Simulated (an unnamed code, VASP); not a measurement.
# LaC2: VASP beside the unnamed code

One calculation is typed for both programs; each brings its own data sets and cutoff. How far apart do they land? The cell comes out of the VASP series on this material, whose earlier steps may have relaxed, scaled or displaced it; both programs get it as it stands.

Program: the unnamed code. Level of theory: plane waves, with VASP 6.6.1 beside it; relaxation of cell and atoms at PBEsol. Results are calculated unless marked as measured.

## 1. Starting point

It takes space group I4/mmm (No. 139, tetragonal). The conventional cell has a = 3.890 Å, b = 3.890 Å, c = 6.529 Å, α = 90.00°, β = 90.00°, γ = 90.00°. Nearest to La lie 10 C at 2.62 to 2.83 Å. Nearest to C lie 1 C at 1.30 Å and 5 La at 2.62 to 2.83 Å. Farther neighbours are not listed.

## 2. VASP: relaxation of cell and atoms, PBEsol

The relaxed volume is the usual yardstick between codes: its relative difference is about their pressure difference at one cell divided by the bulk modulus.

Lines of VASP's logs that name or quote its potential files are left out.

INCAR reads:

```
SYSTEM = LaC2
PREC = Accurate
ENCUT = 520
EDIFF = 1E-06
NELM = 100
ISMEAR = 1
SIGMA = 0.15
LREAL = .FALSE.
ALGO = Normal
GGA = PS
NBANDS = 15
LORBIT = 11
LWAVE = .FALSE.
LCHARG = .FALSE.
KPAR = 4
IBRION = 2
NSW = 50
ISIF = 3
EDIFFG = -0.006
```

POSCAR reads:

```
LaC2
1.0
   -1.9449431804      1.9449431804      3.2644303454
    1.9449431804     -1.9449431804      3.2644303454
    1.9449431804      1.9449431804     -3.2644303454
La C
1 2
Direct
    0.0000000000      0.0000000000      0.0000000000
    0.5993532821      0.5993532821      0.0000000000
    0.4006467179      0.4006467179      0.0000000000
```

KPOINTS reads:

```
Automatic mesh
0
Gamma
12 12 12
0 0 0
```

PAW data sets: La and C (PBE family, release 64).

Command:

```bash
> mpirun -np 4 vasp_std
```

Numbers of over 12 decimals in the logs are rounded to 6 here.

Log:

```text
[banner, memory and clock lines left out]
running    4 mpi-ranks, on    1 nodes
 distrk:  each k-point on    1 cores,    4 groups
 distr:  one band on    1 cores,    1 groups

 POSCAR found type information on POSCAR LaC
 POSCAR found :  2 types and       3 ions
|                                                                             |
|               ----> ADVICE to this user running VASP <----                  |
|                                                                             |
|     You enforced a specific xc type in the INCAR file but a different       |
|     [... a line on the potential file left out ...]
|     I HOPE YOU KNOW WHAT YOU ARE DOING!                                     |
|                                                                             |

 LDA part: xc-table for (Slater+PW92), standard interpolation
 POSCAR, INCAR and KPOINTS ok, starting setup
 FFT: planning ... GRIDC
 FFT: planning ... GRID_SOFT
 FFT: planning ... GRID
 WAVECAR not read
 entering main loop
       N       E                     dE             d eps       ncg     rms          rms(c)
DAV:   1     0.157759414738E+03    0.15776E+03   -0.71838E+03  4986   0.171E+03
DAV:   2    -0.786728740023E+00   -0.15855E+03   -0.15175E+03  6845   0.256E+02
DAV:   3    -0.262077792166E+02   -0.25421E+02   -0.24300E+02  8233   0.126E+02
DAV:   4    -0.273477877826E+02   -0.11400E+01   -0.11362E+01  7374   0.282E+01
DAV:   5    -0.274292377877E+02   -0.81450E-01   -0.81359E-01  7801   0.630E+00    0.799E+00
DAV:   6    -0.250993363530E+02    0.23299E+01   -0.89590E+00  7763   0.181E+01    0.371E+00
DAV:   7    -0.250264037888E+02    0.72933E-01   -0.97242E-01  7708   0.642E+00    0.202E+00
DAV:   8    -0.250130985174E+02    0.13305E-01   -0.19415E-01  8711   0.447E+00    0.425E-01
DAV:   9    -0.250095586412E+02    0.35399E-02   -0.28912E-02  8436   0.138E+00    0.157E-01
DAV:  10    -0.250098806507E+02   -0.32201E-03   -0.31633E-03  7790   0.559E-01    0.573E-02
DAV:  11    -0.250100144145E+02   -0.13376E-03   -0.40569E-04  7973   0.153E-01    0.363E-02
DAV:  12    -0.250100704154E+02   -0.56001E-04   -0.24769E-04  7727   0.113E-01    0.136E-02
DAV:  13    -0.250100770102E+02   -0.65948E-05   -0.37014E-05  8694   0.423E-02    0.704E-03
DAV:  14    -0.250100780588E+02   -0.10487E-05   -0.10663E-05  7003   0.234E-02    0.150E-03
DAV:  15    -0.250100781347E+02   -0.75852E-07   -0.83491E-07  5584   0.115E-02
   1 F= -.25010078E+02 E0= -.25009953E+02  d E =-.250101E+02
 curvature:   0.00 expect dE= 0.000E+00 dE for cont linesearch  0.000E+00
 trial: gam= 0.00000 g(F)=  0.287E-09 g(S)=  0.300E-06 ort = 0.000E+00 (trialstep = 0.100E+01)
 search vector abs. value=  0.300E-06
 reached required accuracy - stopping structural energy minimisation
```

OUTCAR, selected parts (step 2):

```text
ion  position               nearest neighbor table
   1  0.000  0.000  0.000-   2 2.62   3 2.62   2 2.83   3 2.83   2 2.83   2 2.83   2 2.83   3 2.83
                             3 2.83   3 2.83
   2  0.599  0.599  0.000-   3 1.30   1 2.62   1 2.83   1 2.83   1 2.83   1 2.83
   3  0.401  0.401  0.000-   2 1.30   1 2.62   1 2.83   1 2.83   1 2.83   1 2.83

  LATTYP: Found a body centered tetragonal cell.
 ALAT       =     3.8898863608
 C/A-ratio  =     1.6784193895

 Subroutine GETGRP returns: Found 16 space group operations
 (whereof 16 operations were pure point group operations)

The static configuration has the point symmetry D_4h.

 Found    163 irreducible k-points:

   k-points           NKPTS =    163   k-points in BZ     NKDIM =    163   number of bands    NBANDS=     15

   dimension x,y,z NGX =    32 NGY =   32 NGZ =   32
   dimension x,y,z NGXF=    64 NGYF=   64 NGZF=   64

   ENCUT  =  520.0 eV  38.22 Ry    6.18 a.u.   7.94  7.94  7.94*2*pi/ulx,y,z

   NELECT =      19.0000    total number of electrons

 k-points in reciprocal lattice and weights: Automatic mesh
   0.00000000  0.00000000  0.00000000       0.001
   0.08333333  0.00000000  0.00000000       0.005
   0.16666667  0.00000000  0.00000000       0.005
   0.25000000  0.00000000  0.00000000       0.005
   0.33333333 -0.00000000  0.00000000       0.005
   0.41666667  0.00000000  0.00000000       0.005
   0.50000000  0.00000000  0.00000000       0.002
   0.08333333  0.08333333  0.00000000       0.005
   0.16666667  0.08333333 -0.00000000       0.009
[...]
-0.41666667 -0.41666667  0.41666667       0.001
   0.50000000  0.50000000  0.50000000       0.001

 average (electrostatic) potential at core
       1 -96.0803       2 -47.1837       3 -47.1837

 E-fermi :   7.4258

 k-point     1 :       0.0000    0.0000    0.0000
  band No.  band energies     occupation
    ...
      7       2.6263      2.00000
      8       4.3035      2.00000
      9       4.3035      2.00000
     10       7.3034      1.98801
     11       7.3034      1.98801
     12       7.9713     -0.00000
     13       9.5643     -0.00000
     14      10.2596     -0.00000
     15      10.2637     -0.00000

 k-point     2 :       0.0833    0.0000    0.0000
  band No.  band energies     occupation
    ...
      7       3.0641      2.00000
      8       4.1704      2.00000
      9       4.1752      2.00000
     10       7.3288      1.87983
     11       7.4025      1.25941
     12       8.0814     -0.00000
     13       9.6610     -0.00000
     14      10.2640     -0.00000
     15      10.2750     -0.00000

 k-point     3 :       0.1667    0.0000    0.0000
  band No.  band energies     occupation
    ...
      6       1.7247      2.00000
      7       3.3980      2.00000
      8       3.8572      2.00000
      9       3.9853      2.00000
     10       7.4331      0.91789
     11       7.6815     -0.03666
     12       8.4054     -0.00000
     13       9.8677     -0.00000
     14      10.2442     -0.00000
     15      10.2873     -0.00000

  Total       -0.0029614     -0.0029614     -0.0010457      0.0000000      0.0000000      0.0000000
  in kB       -0.0960555     -0.0960555     -0.0339169      0.0000000      0.0000000      0.0000000
  external PRESSURE =      -0.0753427 kB  Pullay stress =       0.0000000 kB

  energy-cutoff  :      520.00
  volume of cell :       49.39
      direct lattice vectors                 reciprocal lattice vectors
    -1.944943180  1.944943180  3.264430345     0.000000000  0.257076919  0.153166080
     1.944943180 -1.944943180  3.264430345     0.257076919  0.000000000  0.153166080
     1.944943180  1.944943180 -3.264430345     0.257076919  0.257076919  0.000000000

 POSITION                                       TOTAL-FORCE (eV/Angst)
 -----------------------------------------------------------------------------------
      0.00000      0.00000      0.00000         0.000000      0.000000     -0.000000
      0.00000      0.00000      3.91309         0.000000      0.000000      0.000055
      0.00000      0.00000      2.61577        -0.000000     -0.000000     -0.000055
 -----------------------------------------------------------------------------------
    total drift:                                0.000000      0.000000      0.000000

  FREE ENERGIE OF THE ION-ELECTRON SYSTEM (eV)
  ---------------------------------------------------
  free  energy   TOTEN  =       -25.0100781347 eV

  energy  without entropy=      -25.0097024569  energy(sigma->0) =      -25.00995291

 reached required accuracy - stopping structural energy minimisation

 total charge
# of ion       s       p       d       f       tot
--------------------------------------------------
    1        2.026   5.670   0.670   0.165   8.531
    2        0.917   1.566   0.000   0.000   2.483
    3        0.917   1.566   0.000   0.000   2.483
--------------------------------------------------
tot          3.860   8.802   0.670   0.165  13.497

[... 3 further parts left out ...]
```

## 3. The unnamed code: relaxation of cell and atoms, PBEsol

The unnamed code runs on its default PAW (the set named soft_2) files.

The same cell, functional, mesh and smearing now go to the unnamed code, which takes its cutoff from its data sets.

input.yaml reads:

```yaml
crystal:
  lattice:
    - [-1.9449431804, 1.9449431804, 3.2644303454]
    - [1.9449431804, -1.9449431804, 3.2644303454]
    - [1.9449431804, 1.9449431804, -3.2644303454]
  atoms:
    - { symbol: La, position: [0.0, 0.0, 0.0] }
    - { symbol: C, position: [0.5993532821, 0.5993532821, 0.0] }
    - { symbol: C, position: [0.4006467179, 0.4006467179, 0.0] }
hamiltonian:
  xc: pbesol
  pseudopotentials: { kind: paw }
kpoints:
  mp_grid: { grid: [12, 12, 12] }
scf:
  occupations: { method: methfessel_paxton, width: 0.15 }
relax:
  f_tol: 0.01
  max_steps: 60
  cell: { stress_tol: 0.05 }
output:
  forces: true
  stress: true
```

Command:

```bash
> dft run input.yaml --threads 4 --pin off --max-ram 9216MiB --backend cpu --events-out ev --progress --plain --runs-dir out
```

Log:

```text
Engine: dft, aarch64-unknown-linux-gnu
Pseudopotentials: kind: paw
Pseudopotential: La, paw, valence charge 11, recommended cutoff 420 eV (normal), La.paw
Pseudopotential: C, paw, valence charge 4, recommended cutoff 420 eV (normal), C.paw
Functional definition: PBEsol
  exchange = pbesol_x
  correlation = pbesol_c
Crystal: 3 atoms, lattice volume = 49.395 Å³
Basis set: ecut = 420 eV, 967 PW (Γ), exchange–correlation on 60×60×60 points (8 copies of the dense FFT grid, shifted against one another)
Bands: 14, of which v1, the nominal top of the filled ones, is band 10 counted from 1 (9 counted from 0)
Symmetry: 16 space group operations
Space group: I4/mmm (ITA 139), of the structure as read, at distance tolerance 3.7e-5 Å
k-points: 163 of 1728
Non-local potential: La, projectors of the file, l = 0: 3, l = 1: 2, l = 2: 2, l = 3: 3
Non-local potential: C, projectors of the file, l = 0: 2, l = 1: 2, l = 2: 1
PAW form: soft (Blöchl's): semilocal exchange-correlation on the pseudo side does not see the compensation charge
PAW frozen core: La, regenerated for the run's functional, and the local potential with it (the file was generated under x = pbe(κ = 0.804, μ = 0.219515), c = pbe(β = 0.066725))
PAW frozen core: C, regenerated for the run's functional, and the local potential with it (the file was generated under x = pbe(κ = 0.804, μ = 0.219515), c = pbe(β = 0.066725))
PAW one-centre angular grid: La, 590 points (default); XC on 64 Gauss nodes
PAW one-centre angular grid: C, 110 points (default); XC on 64 Gauss nodes
Initial density: superposition of atomic densities (neutral atoms: chi_scale 0, normalization atom), corrected by the library's trained network
Initial wavefunctions: pseudopotential atomic-orbital guess
Functional: x = pbesol(κ = 0.804, μ = 0.123457), c = pbesol(β = 0.046)
SCF iter   1: F=—  HF=-6655.036421 eV  |F-HF|=—  |Δ(HF+E_count)|=         —  Δρ=5.43e-3  dr2=1.75e-2  ethr=1.77e-3  ⟨swp⟩=4.1  Hψ=10250  notcnv=0
preconditioner: auto → Kerker (q_TF=auto, 2.327 Å⁻¹)  [metal: Δε(μ)=0.009 eV  Ē_g=11.302 eV  σ=0.150 eV  W_gap=0.05  n_scr=14 (ndim 8)  ℏωp=21.8 eV  f_vac=0.000  D(μ)=1.23/eV (n_scr^D=10)]
SCF iter   2: F=—  HF=-6655.032771 eV  |F-HF|=—  |Δ(HF+E_count)|=   3.65e-3  S|Δr|=    0.00e0  Δρ=2.25e-3  dr2=2.87e-3  ethr=9.21e-5  ⟨swp⟩=2.4  Hψ=4562  notcnv=0
SCF iter   3: F=—  HF=-6655.032532 eV  |F-HF|=—  |Δ(HF+E_count)|=   2.39e-4  S|Δr|=    0.00e0  Δρ=5.92e-4  dr2=1.98e-4  ethr=1.51e-5  ⟨swp⟩=2.0  Hψ=2995  notcnv=0
SCF iter   4: F=—  HF=-6655.032544 eV  |F-HF|=—  |Δ(HF+E_count)|=   1.24e-5  S|Δr|=    0.00e0  Δρ=1.30e-4  dr2=8.25e-6  ethr=1.04e-6  ⟨swp⟩=2.5  Hψ=3771  notcnv=0
SCF iter   5: F=—  HF=-6655.032545 eV  |F-HF|=—  |Δ(HF+E_count)|=   9.42e-7  S|Δr|=    0.00e0  Δρ=3.29e-5  dr2=4.87e-7  ethr=4.34e-8  ⟨swp⟩=2.7  Hψ=3354  notcnv=0
SCF iter   6: F=-6655.032545 eV  HF=-6655.032545 eV  |F-HF|=4.78e-9  |Δ(HF+E_count)|=   2.36e-7  S|Δr|=    0.00e0  Δρ=6.72e-6  dr2=1.70e-8  ethr=5.26e-10  ⟨swp⟩=5.0  Hψ=8705  notcnv=0
SCF 1 converged in 6 iterations: F = -6655.032545 eV  dr2 = 1.70e-8
  greatest PAW one-centre occupation: 0.972 electrons in one spin orbital (limit 2), on the La atom at site 0 (counted from 0), in its partial waves of l = 0
relax step   1: F+E_penalty+E_count = -6655.03254520 eV  Δ(F+E_penalty+E_count) = +0.000e0 eV  max|allowed force component| = 1.669e-1 eV/Å  Δτ_max = 0.0000 Å  P = -0.146 GPa  Ω = 49.395 Å³  (6 SCF iters, dr2 threshold 1.00e-7 eV, accepted)
[...]
relax step   2: F+E_penalty+E_count = -6655.03252532 eV  Δ(F+E_penalty+E_count) = +1.988e-5 eV  max|allowed force component| = 4.061e-2 eV/Å  Δτ_max = 0.0014 Å  P = -0.271 GPa  Ω = 49.533 Å³  energy of the carried Pulay correction = -1.772e-4 eV  (3 SCF iters, dr2 threshold 3.00e-7 eV, accepted)
[...]
relax step   3: F+E_penalty+E_count = -6655.03274459 eV  Δ(F+E_penalty+E_count) = -2.193e-4 eV  max|allowed force component| = 2.160e-3 eV/Å  Δτ_max = 0.0000 Å  P = -0.008 GPa  Ω = 49.429 Å³  energy of the carried Pulay correction = -4.410e-5 eV  (3 SCF iters, dr2 threshold 3.00e-7 eV, accepted)
[...]
relax step   4: F+E_penalty+E_count = -6655.03279565 eV  Δ(F+E_penalty+E_count) = -5.106e-5 eV  max|allowed force component| = 1.475e-3 eV/Å  Δτ_max = 0.0000 Å  P = -0.005 GPa  Ω = 49.429 Å³  stress off target by 2.82e-2 GPa  SCF on the basis re-selected at this cell (its energy is not comparable with the rows above)  (5 SCF iters)
basis re-selected at this cell: Δ(F+E_penalty+E_count) = -5.106e-5 eV, ΔP = +0.003 GPa vs the last step (what re-selecting the basis moved, of the pressure what is left beyond the Pulay correction that the steps carried, after the strain that the cell walked since its last selection, with what the two solves' SCF thresholds leave and, on support functions, any second-order correction that the steps lacked; it is no m [...]
SCF converged after 5 iterations
Stability not checked: this state was not tested for a lower state beside it, because cold or Methfessel-Paxton smearing, or corrected tetrahedra, fill the levels in a way that the test cannot read (fill_not_monotonic; see scf.lower_state_search)
Free energy (F): -6655.032796 eV
Harris-Foulkes:  -6655.032796 eV  (|F-HF|=2.73e-12)
Internal energy: -6655.032434 eV  (E = F + TS)
E sigma→0 (E₀):  -6655.032705 eV
Entropy (-TS):   -0.000362 eV (-0.121 meV/atom)
Fermi energy:    10.613484 eV
--- Per-component energies (eV) ---
  E_band       = -22.250115
  E_kinetic    = 365.667676
  E_local      = -496.146828  (includes V_loc(G=0)·N_el)
  E_nonlocal   = 153.416163
  E_hartree    = 148.673558
  E_xc         = -232.637041
  E_vxc        = -264.329379  (∫ρ·V_xc dr)
  E_paw        = -5519.104357  (= ΣΔE_a)
  E_vpaw       = -78.204876  (= ΣTr[D̂ρ^β])
  E_aug_tail   = 0.000013  (compensation charges beyond the density's cutoff)
  E_ewald      = -1075.113328
  E_core_change = 0.211710  (= ΣΔE_core)
  E_smearing   = -0.000362  (= −TS)
  E_closure    = 0.000000  (closes the sum)
  Σ components = -6655.032796   (vs F -6655.032796, Δ=0.00e0)
--- Forces (eV/Å), atoms counted from 1 ---
  atom   1  La     0.00000000     0.00000000     0.00000000
  atom   2  C     -0.00000000     0.00000000    -0.00147483
  atom   3  C     -0.00000000     0.00000000     0.00147483
  max |Σ_I F_I| component: 4.16e-17 eV/Å
--- Stress (GPa, compression-positive) ---
        0.007037       0.000000      -0.000000
        0.000000       0.007037       0.000000
        0.000000       0.000000      -0.028178
  P = ⅓ Tr σ = -0.0047 GPa (-0.047 kbar)
--- Relaxed structure (3 steps of the walk, 3 accepted, 1 SCFs on fresh bases) ---
  F+E_penalty+E_count = -6655.03279565 eV   max|allowed force component| = 1.475e-3 eV/Å   (the final SCF, on the basis selected at the relaxed cell)
  cell:  # Å, volume = 49.4291 Å³
    - [-1.945686, 1.945686, 3.264204]
    - [1.945686, -1.945686, 3.264204]
    - [1.945686, 1.945686, -3.264204]
  atoms:
    - { symbol: La, position: [0, 0, 0] }
    - { symbol: C, position: [0.599147, 0.599147, 0] }
    - { symbol: C, position: [0.400853, 0.400853, 0] }
```

The job ended after 6.4 s (4 threads of Arm Neoverse V1, shared host; peak memory 0.49 GiB; 24 s of CPU time).

## 4. Comparison

Known differences besides the PAW data sets themselves: both relaxations stop at a tolerance, which leaves soft axes loose, and VASP keeps its plane-wave basis; the cutoff is 420 eV in the unnamed code and 520 eV in VASP; the unnamed code makes its cores anew for this functional, VASP keeps those of its PBE data sets; VASP leaves aspherical gradient terms in its spheres out (LASPH is not set), the unnamed code keeps them; the unnamed code adds a Pulay correction to the stress that steers its cell, VASP none. Total energies have different zeros and are not compared.

Both answers:

| quantity | unnamed code | VASP | difference |
| --- | --- | --- | --- |
| volume (Å³) | 49.43 | 49.39 | +0.07 % |
| edge a after relaxation, in the typed setting (Å) | 4.269 | 4.269 | +0.01 % |

The walks stopped with 0.00 GPa left in the unnamed code and -0.01 GPa in VASP; each walk ends within a tolerance, so the volume difference is uncertain by about these residues over the bulk modulus, most in soft cells.

## 5. Summary of results

```
difference in volume (relaxation of cell and atoms, PBEsol) : 0.069 %
```

In words: The difference in volume is 0.069 % (relaxation of cell and atoms, PBEsol), within the 1.2 % picked in this series as the mark of a large difference, as far as the stopping tolerances let one tell. Differences of this kind measure data sets and numerical settings, not the functional's error against experiment.

[Lines on the potential files, build, host, timing and source positions are cut from VASP's logs without a mark.]

[Logs are printed without paths, hosts, clocks, repeated set-up lines and the standing remarks that a program may print on its own settings, such as how far it seeks lower states.]

[Hosts, paths, dates, database ids (printed as entryN), source tags and the programs' standing remarks are cut or masked in the printed files.]
